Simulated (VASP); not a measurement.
# Na3Y4S8 (a cell with a defect) in VASP: notebook

One crystal, Na3Y4S8 (a cell with a defect), is run at these levels: PBE; tasks: single point.

Program: VASP 6.6.1. These are calculated values, not measurements. Logs are shortened: lines on timing, memory, paths and dates and some standing lists are left out, and cuts for length are marked.

## 1. Starting point

The cell holds a defect, 15 atoms: a = 7.942 Å, b = 7.942 Å, c = 7.025 Å, α = 73.58°, β = 106.42°, γ = 120.00°.

## 2. Single point, PBE

INCAR

```
SYSTEM = Na3Y4S8
PREC = Accurate
ENCUT = 520
EDIFF = 1E-6
ISMEAR = -1
SIGMA = 0.1
LREAL = Auto
LASPH = .TRUE.
NELM = 100
ALGO = Normal
ISIF = 2
LWAVE = .FALSE.
LCHARG = .TRUE.
GGA = PE
LELF = .TRUE.
LVHAR = .TRUE.
NBANDS = 70
```

KPOINTS

```
Automatic mesh
0
G
  2 2 2
  0 0 0
```

POSCAR

```
Na3Y4S8
1.0
    7.9422533100      0.0000005800      0.0000002000
   -3.9711271600      6.8781928400     -0.0000001000
   -1.9855635800      1.1463653800      6.6402639500
Y S Na
4 8 3
Direct
    0.2460193045      0.2473773644      0.4995280309
    0.2459024972      0.7528021010      0.4898785727
    0.7514601528      0.2472396523      0.5092351599
    0.7513189963      0.7526721362      0.4995322400
    0.1252871878      0.3860724937      0.7235379572
    0.3847304668      0.1266249076      0.2755641868
    0.1211952080      0.8774991541      0.7217136396
    0.3781981948      0.6205012747      0.2684932406
    0.6191420895      0.3795512312      0.7305795298
    0.8761347596      0.1225526897      0.2773604861
    0.6126331777      0.8734219665      0.7235397570
    0.8720829991      0.6139691109      0.2755679444
   -0.0013343264      0.5000154649     -0.0004656366
    0.4986192853      0.0000227612     -0.0004621954
    0.4987172118      0.5000446546     -0.0004499896
```

Potentials or basis: VASP PAW PBE potentials, release 64 (Y_sv, S, Na_pv).

Started as:

```sh
$ cat potpaw_PBE.64/Y_sv/POTCAR potpaw_PBE.64/S/POTCAR potpaw_PBE.64/Na_pv/POTCAR > POTCAR
$ mpirun -np 1 vasp_std > vasp.out
```

OUTCAR:

```text
SYSTEM = Na3Y4S8
   PREC = Accurate
   ENCUT = 520
   EDIFF = 1E-6
   ISMEAR = -1
   LREAL = Auto
   LASPH = .TRUE.
   NELM = 100
   ISIF = 2
   GGA = PE

 ion  position               nearest neighbor table
   1  0.246  0.247  0.500-  10 2.72   7 2.72   6 2.74   5 2.74   8 2.77   9 2.77   4 3.93   3 3.95
                             2 3.95   2 4.00   3 4.00   4 4.01
   2  0.246  0.753  0.490-   7 2.72  12 2.73   6 2.73   5 2.74  11 2.74   8 2.75   1 3.95   4 3.95
                             3 3.97   3 3.97   4 4.00   1 4.00
   3  0.751  0.247  0.509-  10 2.72  11 2.73   5 2.73  12 2.74   6 2.74   9 2.75   1 3.95   4 3.95
                             2 3.97   2 3.97   4 4.00   1 4.00
   4  0.751  0.753  0.500-   7 2.72  10 2.72  12 2.74  11 2.74   8 2.77   9 2.77   1 3.93   3 3.95
                             2 3.95   2 4.00   3 4.00   1 4.01
   5  0.125  0.386  0.724-   3 2.73   2 2.74   1 2.74
   6  0.385  0.127  0.276-   2 2.73   3 2.74   1 2.74
   7  0.121  0.877  0.722-   2 2.72   4 2.72   1 2.72
   8  0.378  0.621  0.268-   2 2.75   4 2.77   1 2.77
   9  0.619  0.380  0.731-   3 2.75   4 2.77   1 2.77
  10  0.876  0.123  0.277-   3 2.72   4 2.72   1 2.72
  11  0.613  0.873  0.724-   3 2.73   2 2.74   4 2.74
  12  0.872  0.614  0.276-   2 2.73   3 2.74   4 2.74
  13  0.999  0.500  1.000-
  14  0.499  0.000  1.000-
  15  0.499  0.500  1.000-

  LATTYP: Found a base centered monoclinic cell.
 ALAT       =    13.7563862620
 B/A-ratio  =     0.5773502690
 C/A-ratio  =     0.5106672326
 COS(beta)  =    -0.3263703958

  Lattice vectors:

 A1 = (   3.9711271600,  -6.8781928400,   0.0000001000)
 A2 = (   7.9422533100,   0.0000005800,   0.0000002000)
 A3 = (  -1.9855635800,   1.1463653800,   6.6402639500)

Analysis of symmetry for initial positions (statically):
=====================================================================
 Subroutine PRICEL returns:
 Original cell was already a primitive cell.

 Routine SETGRP: Setting up the symmetry group for a
 base centered monoclinic supercell.

 Subroutine GETGRP returns: Found  1 space group operations
 (whereof  1 operations were pure point group operations)
 out of a pool of  4 trial point group operations.

The static configuration has the point symmetry C_1 .

Analysis of symmetry for dynamics (positions and initial velocities):
=====================================================================
 Subroutine PRICEL returns:
 Original cell was already a primitive cell.

 Routine SETGRP: Setting up the symmetry group for a
 base centered monoclinic supercell.

 Subroutine GETGRP returns: Found  1 space group operations
 (whereof  1 operations were pure point group operations)
 out of a pool of  4 trial point group operations.

The dynamic configuration has the point symmetry C_1 .

 Subroutine INISYM returns: Found  1 space group operations
 (whereof  1 operations are pure point group operations),
 and found     1 'primitive' translations

----------------------------------------------------------------------------------------

                                     Primitive cell

  volume of cell :     362.7467

  direct lattice vectors                    reciprocal lattice vectors
     7.942253310  0.000000580  0.000000200     0.125908846  0.072693519  0.025099407
    -3.971127160  6.878192840 -0.000000100    -0.000000010  0.145387020 -0.025099404
    -1.985563580  1.146365380  6.640263950    -0.000000004 -0.000000000  0.150596422

  length of vectors
     7.942253310  7.942253312  7.024935704     0.147537675  0.147537675  0.150596422

  position of ions in fractional coordinates (direct lattice)
     0.246019305  0.247377364  0.499528031
     0.245902497  0.752802101  0.489878573
     0.751460153  0.247239652  0.509235160
     0.751318996  0.752672136  0.499532240
     0.125287188  0.386072494  0.723537957
     0.384730467  0.126624908  0.275564187
     0.121195208  0.877499154  0.721713640
     0.378198195  0.620501275  0.268493241
     0.619142090  0.379551231  0.730579530
     0.876134760  0.122552690  0.277360486
     0.612633178  0.873421966  0.723539757
     0.872082999  0.613969111  0.275567944
     0.998665674  0.500015465  0.999534363
     0.498619285  0.000022761  0.999537805
     0.498717212  0.500044655  0.999550010

  ion indices of the primitive-cell ions
   primitive index   ion index
                 1           1
                 2           2
                 3           3
                 4           4
                 5           5
                 6           6
                 7           7
                 8           8
                 9           9
                10          10
                11          11
                12          12
                13          13
                14          14
                15          15

----------------------------------------------------------------------------------------

 KPOINTS: Automatic mesh

Automatic generation of k-mesh.
[... 72 lines left out ...]
  Thomas-Fermi vector in A             =   2.246314
   LORBIT       =      0    0 simple, 1 ext, 2 COOP (PROOUT), +10 PAW based schemes
   GGA     = PE    functional components
   LHFCALC =     F    Hartree Fock is set to
   AEXX    =    0.0000 exact exchange contribution
   IVDW    =     0    specifies the selected vdW correction
   LEPSILON=     F    determine dielectric tensor
   LRPA    =     F    only Hartree local field effects (RPA)
 non-spin polarized calculation
  energy-cutoff  :      520.00
  volume of cell :      362.75
 maximum number of plane-waves:      9795
 NGX is ok and might be reduce to    60
   NGX = 29   NGY = 29   NGZ = 27

 number of electron     113.0000022 magnetization

 Free energy of the ion-electron system (eV)
  ---------------------------------------------------
  ext. energy  EPLUGINS =         0.00000000
  ---------------------------------------------------
  free energy    TOTEN  =       -89.21983055 eV

  energy without entropy =      -89.02641129  energy(sigma->0) =      -89.12312092

 E-fermi :   1.7316     XC(G=0):  -8.8775

 val. band max:        1.7303963006   @ k =   0.0000  -0.0000   0.5000
 cond. band min:       1.8021578035   @ k =   0.0000   0.0000   0.0000
 fundamental gap:      0.0717615029
 Fermi energy:         1.7315581108

 k-point     1 :       0.0000    0.0000    0.0000
  band No.  band energies     occupation
      1     -39.6216      2.00000
      2     -39.6145      2.00000
      3     -39.4777      2.00000
      4     -39.4712      2.00000
      5     -20.5828      2.00000
      6     -20.5728      2.00000
[... 60 lines left out ...]
     67       7.0359      0.00000
     68       7.0886      0.00000

 k-point     2 :       0.5000    0.0000   -0.0000
  band No.  band energies     occupation
      1     -39.6185      2.00000
      2     -39.6175      2.00000
      3     -39.4745      2.00000
      4     -39.4745      2.00000
      5     -20.5774      2.00000
      6     -20.5772      2.00000
[... 60 lines left out ...]
     67       6.4334      0.00000
     68       6.8463      0.00000

 k-point     3 :       0.0000    0.5000   -0.0000
  band No.  band energies     occupation
      1     -39.6185      2.00000
      2     -39.6175      2.00000
      3     -39.4745      2.00000
      4     -39.4745      2.00000
      5     -20.5774      2.00000
      6     -20.5771      2.00000
[... 344 lines left out ...]
     67       6.3183      0.00000
     68       6.8645      0.00000

 k-point     8 :       0.5000    0.5000    0.5000
  band No.  band energies     occupation
      1     -39.6213      2.00000
      2     -39.6145      2.00000
      3     -39.4780      2.00000
      4     -39.4712      2.00000
      5     -20.5827      2.00000
      6     -20.5728      2.00000
[... 60 lines left out ...]
     67       6.5008      0.00000
     68       6.5320      0.00000
 [bands above 68 left out]

------------------------ aborting loop because EDIFF is reached ----------------------------------------

  FORCE on cell =-STRESS in cart. coord.  units (eV):
  Direction    XX          YY          ZZ          XY          YZ          ZX
  --------------------------------------------------------------------------------------
  -------------------------------------------------------------------------------------
  Total        1.0225452      1.1335776      1.6091404      0.0919423      0.0220307     -0.0427242
  in kB        4.5163712      5.0067788      7.1072416      0.4060904      0.0973049     -0.1887038
  external PRESSURE =       5.5434639 kB  Pullay stress =       0.0000000 kB

 VOLUME and BASIS-vectors are now :
 -----------------------------------------------------------------------------
  energy-cutoff  :      520.00
  volume of cell :      362.75
      direct lattice vectors                 reciprocal lattice vectors
     7.942253310  0.000000580  0.000000200     0.125908846  0.072693519  0.025099407
    -3.971127160  6.878192840 -0.000000100    -0.000000010  0.145387020 -0.025099404
    -1.985563580  1.146365380  6.640263950    -0.000000004 -0.000000000  0.150596422

 POSITION                                       TOTAL-FORCE (eV/Angst)
 -----------------------------------------------------------------------------------
     -0.02026      2.27415      3.31700         0.000044     -0.000288      0.000043
     -2.00914      5.73950      3.25292        -0.000888      0.000346      0.001601
      3.97535      2.28433      3.38146        -0.000158     -0.000081     -0.001843
      1.98636      5.74967      3.31703        -0.000123      0.000065      0.000050
     -1.97471      3.48492      4.80448         0.001215      0.000066     -0.002140
      2.00563      1.18685      1.82982        -0.000595      0.000404      0.002058
     -3.95511      6.86296      4.79237        -0.002230      0.000281     -0.003894
      0.00655      4.57572      1.78287         0.001209     -0.000312      0.001704
      1.95953      3.44814      4.85124        -0.000884     -0.000141     -0.001492
      5.92110      1.16090      1.84175         0.001166     -0.001989      0.002416
     -0.03942      6.83701      4.80449         0.001111      0.000169     -0.001634
      3.94100      4.53890      1.82984         0.000683      0.001393      0.002634
      3.96139      4.58503      6.63717        -0.000213      0.000115      0.000236
      1.97542      1.14599      6.63719         0.000187      0.000087      0.000152
     -0.00947      4.58525      6.63728        -0.000524     -0.000114      0.000109
 -----------------------------------------------------------------------------------
    total drift:                                0.006471     -0.001349      0.001611

  FREE ENERGIE OF THE ION-ELECTRON SYSTEM (eV)
  ---------------------------------------------------
  free  energy   TOTEN  =       -89.2198305515 eV

  energy  without entropy=      -89.0264112867  energy(sigma->0) =      -89.12312092
```

Run time: 6.5 min. Hardware: 1 thread of Intel Xeon Platinum 8259CL at 2.50GHz (Skylake/Cascade Lake), shared host; peak memory 0.5 GiB.

What came out:

- Free energy: -89.2198 eV
- Pressure: 0.6 GPa
- Largest force: 0.004 eV/Å
- Band gap on the k mesh: none (metal or under the smearing width)

Forces in eV/Å, atoms in the order of the input:
```
Y    0.000  0.000  0.000
Y   -0.001  0.000  0.002
Y    0.000  0.000 -0.002
Y    0.000  0.000  0.000
S    0.001  0.000 -0.002
S   -0.001  0.000  0.002
S   -0.002  0.000 -0.004
S    0.001  0.000  0.002
S   -0.001  0.000 -0.001
S    0.001 -0.002  0.002
S    0.001  0.000 -0.002
S    0.001  0.001  0.003
Na   0.000  0.000  0.000
Na   0.000  0.000  0.000
Na  -0.001  0.000  0.000
```

Stress tensor (GPa, compression positive):
```
 0.45  0.04 -0.02
 0.04  0.50  0.01
-0.02  0.01  0.71
```

Caveat: the k mesh is coarse (spacing up to 0.47 Å⁻¹), so the values aren't converged.

## 3. Single point, PBE

INCAR

```
SYSTEM = Na3Y4S8
PREC = Accurate ; ENCUT = 520
EDIFF = 1E-7 ; ISMEAR = -1
SIGMA = 0.1 ; LREAL = Auto
LASPH = .TRUE. ; NELM = 60
ALGO = Normal ; ISIF = 2
LWAVE = .FALSE. ; LCHARG = .FALSE.
GGA = PE ; NBANDS = 70
```

KPOINTS

```
regular mesh
0
G
  2 2 2
  0 0 0
```

POSCAR

```
Na3Y4S8
1.0
    7.9422533100      0.0000005800      0.0000002000
   -3.9711271600      6.8781928400     -0.0000001000
   -1.9855635800      1.1463653800      6.6402639500
Y S Na
4 8 3
Direct
    0.2445231428      0.2458126710      0.4995893237
    0.2502557859      0.7510751995      0.4984935915
    0.7497756421      0.2515725839      0.5006761629
    0.7509625854      0.7522512725      0.4995939845
    0.1224520378      0.3801965254      0.7221815352
    0.3789000501      0.1237480928      0.2769837088
    0.1162552629      0.8742450192      0.7271792357
    0.3813668083      0.6203202965      0.2683369214
    0.6190218872      0.3826583925      0.7308572296
    0.8729471995      0.1175469758      0.2720168732
    0.6155097408      0.8914390924      0.7100499320
    0.8901312091      0.6168160610      0.2890960206
    0.0056590273      0.4867646048     -0.0003025411
    0.4854652411      0.0069569836     -0.0005188192
    0.6214793183      0.6227829746     -0.0004307151
```

Potentials or basis: VASP PAW PBE potentials, release 64 (Y_sv, S, Na_pv).

Started as:

```sh
$ cat potpaw_PBE.64/Y_sv/POTCAR potpaw_PBE.64/S/POTCAR potpaw_PBE.64/Na_pv/POTCAR > POTCAR
$ mpirun -np 1 vasp_std > vasp.out
```

It took 7.4 min on 1 thread of Intel Xeon Platinum 8259CL at 2.50GHz (Skylake/Cascade Lake), shared host; peak memory 0.51 GiB.

Results (log left out):

| Property | Result |
| --- | --- |
| Free energy | -88.6879 eV |
| Pressure | 1.6 GPa |
| Largest force | 0.899 eV/Å |
| Band gap on the k mesh | none (metal or under the smearing width) |

Forces on the atoms (eV/Å):
```
Y    0.023  0.041  0.000
Y    0.054  0.056  0.001
Y    0.022  0.074 -0.001
Y    0.026  0.045  0.000
S    0.021  0.081 -0.004
S    0.060  0.059  0.005
S    0.076  0.038 -0.036
S    0.025  0.036  0.000
S    0.021  0.039 -0.003
S   -0.007  0.085  0.035
S    0.105  0.049  0.067
S   -0.010  0.117 -0.067
Na   0.009  0.034 -0.004
Na   0.025  0.024  0.004
Na  -0.450 -0.779  0.001
```

Stress tensor (GPa, compression positive):
```
 1.00  0.22  1.04
 0.22  1.26 -0.60
 1.04 -0.60  2.47
```

Levels at points of the mesh, in eV from the Fermi level:
| k point | band 53 | band 54 | band 55 | band 56 | band 57 | band 58 | band 59 | band 60 | band 61 | band 62 |
| --- | --- | --- | --- | --- | --- | --- | --- | --- | --- | --- |
| (0.00, 0.00, 0.00) | -0.64 | -0.57 | -0.05 | 0.05 | 0.07 | 2.51 | 2.85 | 2.92 | 3.58 | 3.62 |
| (0.50, 0.00, 0.00) | -0.67 | -0.52 | -0.36 | -0.21 | -0.15 | 3.16 | 3.26 | 3.73 | 3.83 | 4.00 |
| (0.00, 0.50, 0.00) | -0.67 | -0.52 | -0.36 | -0.21 | -0.15 | 3.16 | 3.26 | 3.73 | 3.83 | 4.00 |
| (0.50, 0.50, 0.00) | -0.85 | -0.49 | -0.37 | -0.29 | -0.07 | 3.08 | 3.30 | 3.87 | 3.95 | 4.19 |
| (0.00, 0.00, 0.50) | -0.70 | -0.66 | -0.59 | -0.02 | 0.00 | 2.45 | 2.52 | 2.91 | 3.60 | 3.65 |
| (0.50, 0.00, 0.50) | -0.71 | -0.57 | -0.44 | -0.34 | -0.30 | 2.95 | 3.04 | 3.73 | 3.85 | 3.97 |
| (0.00, 0.50, 0.50) | -0.71 | -0.57 | -0.44 | -0.34 | -0.30 | 2.95 | 3.04 | 3.73 | 3.85 | 3.97 |
| (0.50, 0.50, 0.50) | -0.54 | -0.53 | -0.40 | -0.38 | -0.23 | 2.89 | 3.21 | 3.58 | 3.60 | 3.85 |

Caveat: the k mesh is coarse (spacing up to 0.47 Å⁻¹), so the values aren't converged.

## 4. Single point, PBE

INCAR

```
SYSTEM = Na3Y4S8
  PREC = Accurate
  ENCUT = 520
  EDIFF = 1E-6
  ISMEAR = -1
  SIGMA = 0.1
  LREAL = Auto
  LASPH = .TRUE.
  NELM = 60
  ALGO = Normal
  ISIF = 2
  LWAVE = .FALSE.
  LCHARG = .FALSE.
  GGA = PE
  NBANDS = 70
```

KPOINTS

```
Automatic mesh
0
G
  2 2 2
  0 0 0
```

POSCAR

```
Na3Y4S8
1.0
    7.9422533100      0.0000005800      0.0000002000
   -3.9711271600      6.8781928400     -0.0000001000
   -1.9855635800      1.1463653800      6.6402639500
Y S Na
4 8 3
Direct
    0.2485990116      0.2498324315      0.4996349543
    0.2485960793      0.7498681325      0.4996436964
    0.7486167374      0.2498693121      0.4996027116
    0.7486762364      0.7499096882      0.4996453379
    0.1207482955      0.3777309753      0.7214509920
    0.3764856238      0.1219930754      0.2777952730
    0.1139484921      0.8760370998      0.7306691573
    0.3833369514      0.6236908501      0.2687239542
    0.6224458997      0.3845697628      0.7305686868
    0.8747919853      0.1151815381      0.2686234839
    0.6057422615      0.8927164495      0.6984228342
    0.8914550079      0.6070037830      0.3007988685
    0.0113278494      0.4871646374     -0.0001093260
    0.4859210767      0.0125717372     -0.0006203211
    0.7486111980      0.7498664932     -0.0003975858
```

Started as:

```sh
$ cat potpaw_PBE.64/Y_sv/POTCAR potpaw_PBE.64/S/POTCAR potpaw_PBE.64/Na_pv/POTCAR > POTCAR
$ mpirun -np 1 vasp_std > vasp.out
```

It took 6.8 min on 1 thread of Intel Xeon Platinum 8259CL at 2.50GHz (Skylake/Cascade Lake), shared host; peak memory 0.51 GiB.

Results (log left out):

| Item | Value |
| --- | --- |
| Free energy | -88.0126 eV |
| Pressure | 2.7 GPa |
| Largest force | 0.045 eV/Å |
| Band gap on the k mesh | none (metal or under the smearing width) |

Forces in eV/Å, atoms in the order of the input:
```
Y    0.000  0.003  0.000
Y    0.001  0.000 -0.001
Y   -0.001  0.000  0.001
Y   -0.002 -0.002 -0.001
S   -0.011  0.006 -0.010
S    0.012 -0.008  0.010
S    0.011  0.004 -0.012
S   -0.011 -0.005  0.008
S    0.001 -0.012 -0.009
S   -0.003  0.011  0.012
S    0.025 -0.014 -0.034
S   -0.025  0.016  0.034
Na   0.023 -0.013 -0.006
Na  -0.023  0.013  0.006
Na   0.001  0.000  0.001
```

Stress tensor (GPa, compression positive):
```
 1.64  0.18  2.08
 0.18  1.85 -1.20
 2.08 -1.20  4.52
```

Levels at points of the mesh, in eV from the Fermi level:
| k point | band 55 | band 56 | band 57 | band 58 | band 59 | band 60 |
| --- | --- | --- | --- | --- | --- | --- |
| (0.00, 0.00, 0.00) | -0.07 | 0.04 | 0.07 | 2.50 | 2.82 | 2.90 |
| (0.50, 0.00, 0.00) | -0.36 | -0.20 | -0.14 | 3.08 | 3.27 | 3.66 |
| (0.00, 0.50, 0.00) | -0.36 | -0.20 | -0.14 | 3.08 | 3.27 | 3.66 |
| (0.50, 0.50, 0.00) | -0.41 | -0.31 | -0.07 | 3.05 | 3.37 | 3.73 |
| (0.00, 0.00, 0.50) | -0.58 | -0.04 | 0.00 | 2.44 | 2.49 | 2.94 |
| (0.50, 0.00, 0.50) | -0.45 | -0.31 | -0.29 | 2.91 | 3.02 | 3.67 |
| (0.00, 0.50, 0.50) | -0.45 | -0.31 | -0.29 | 2.91 | 3.02 | 3.67 |
| (0.50, 0.50, 0.50) | -0.38 | -0.38 | -0.21 | 2.86 | 3.27 | 3.48 |

Caveat: the k mesh is coarse (spacing up to 0.47 Å⁻¹), so the values aren't converged.
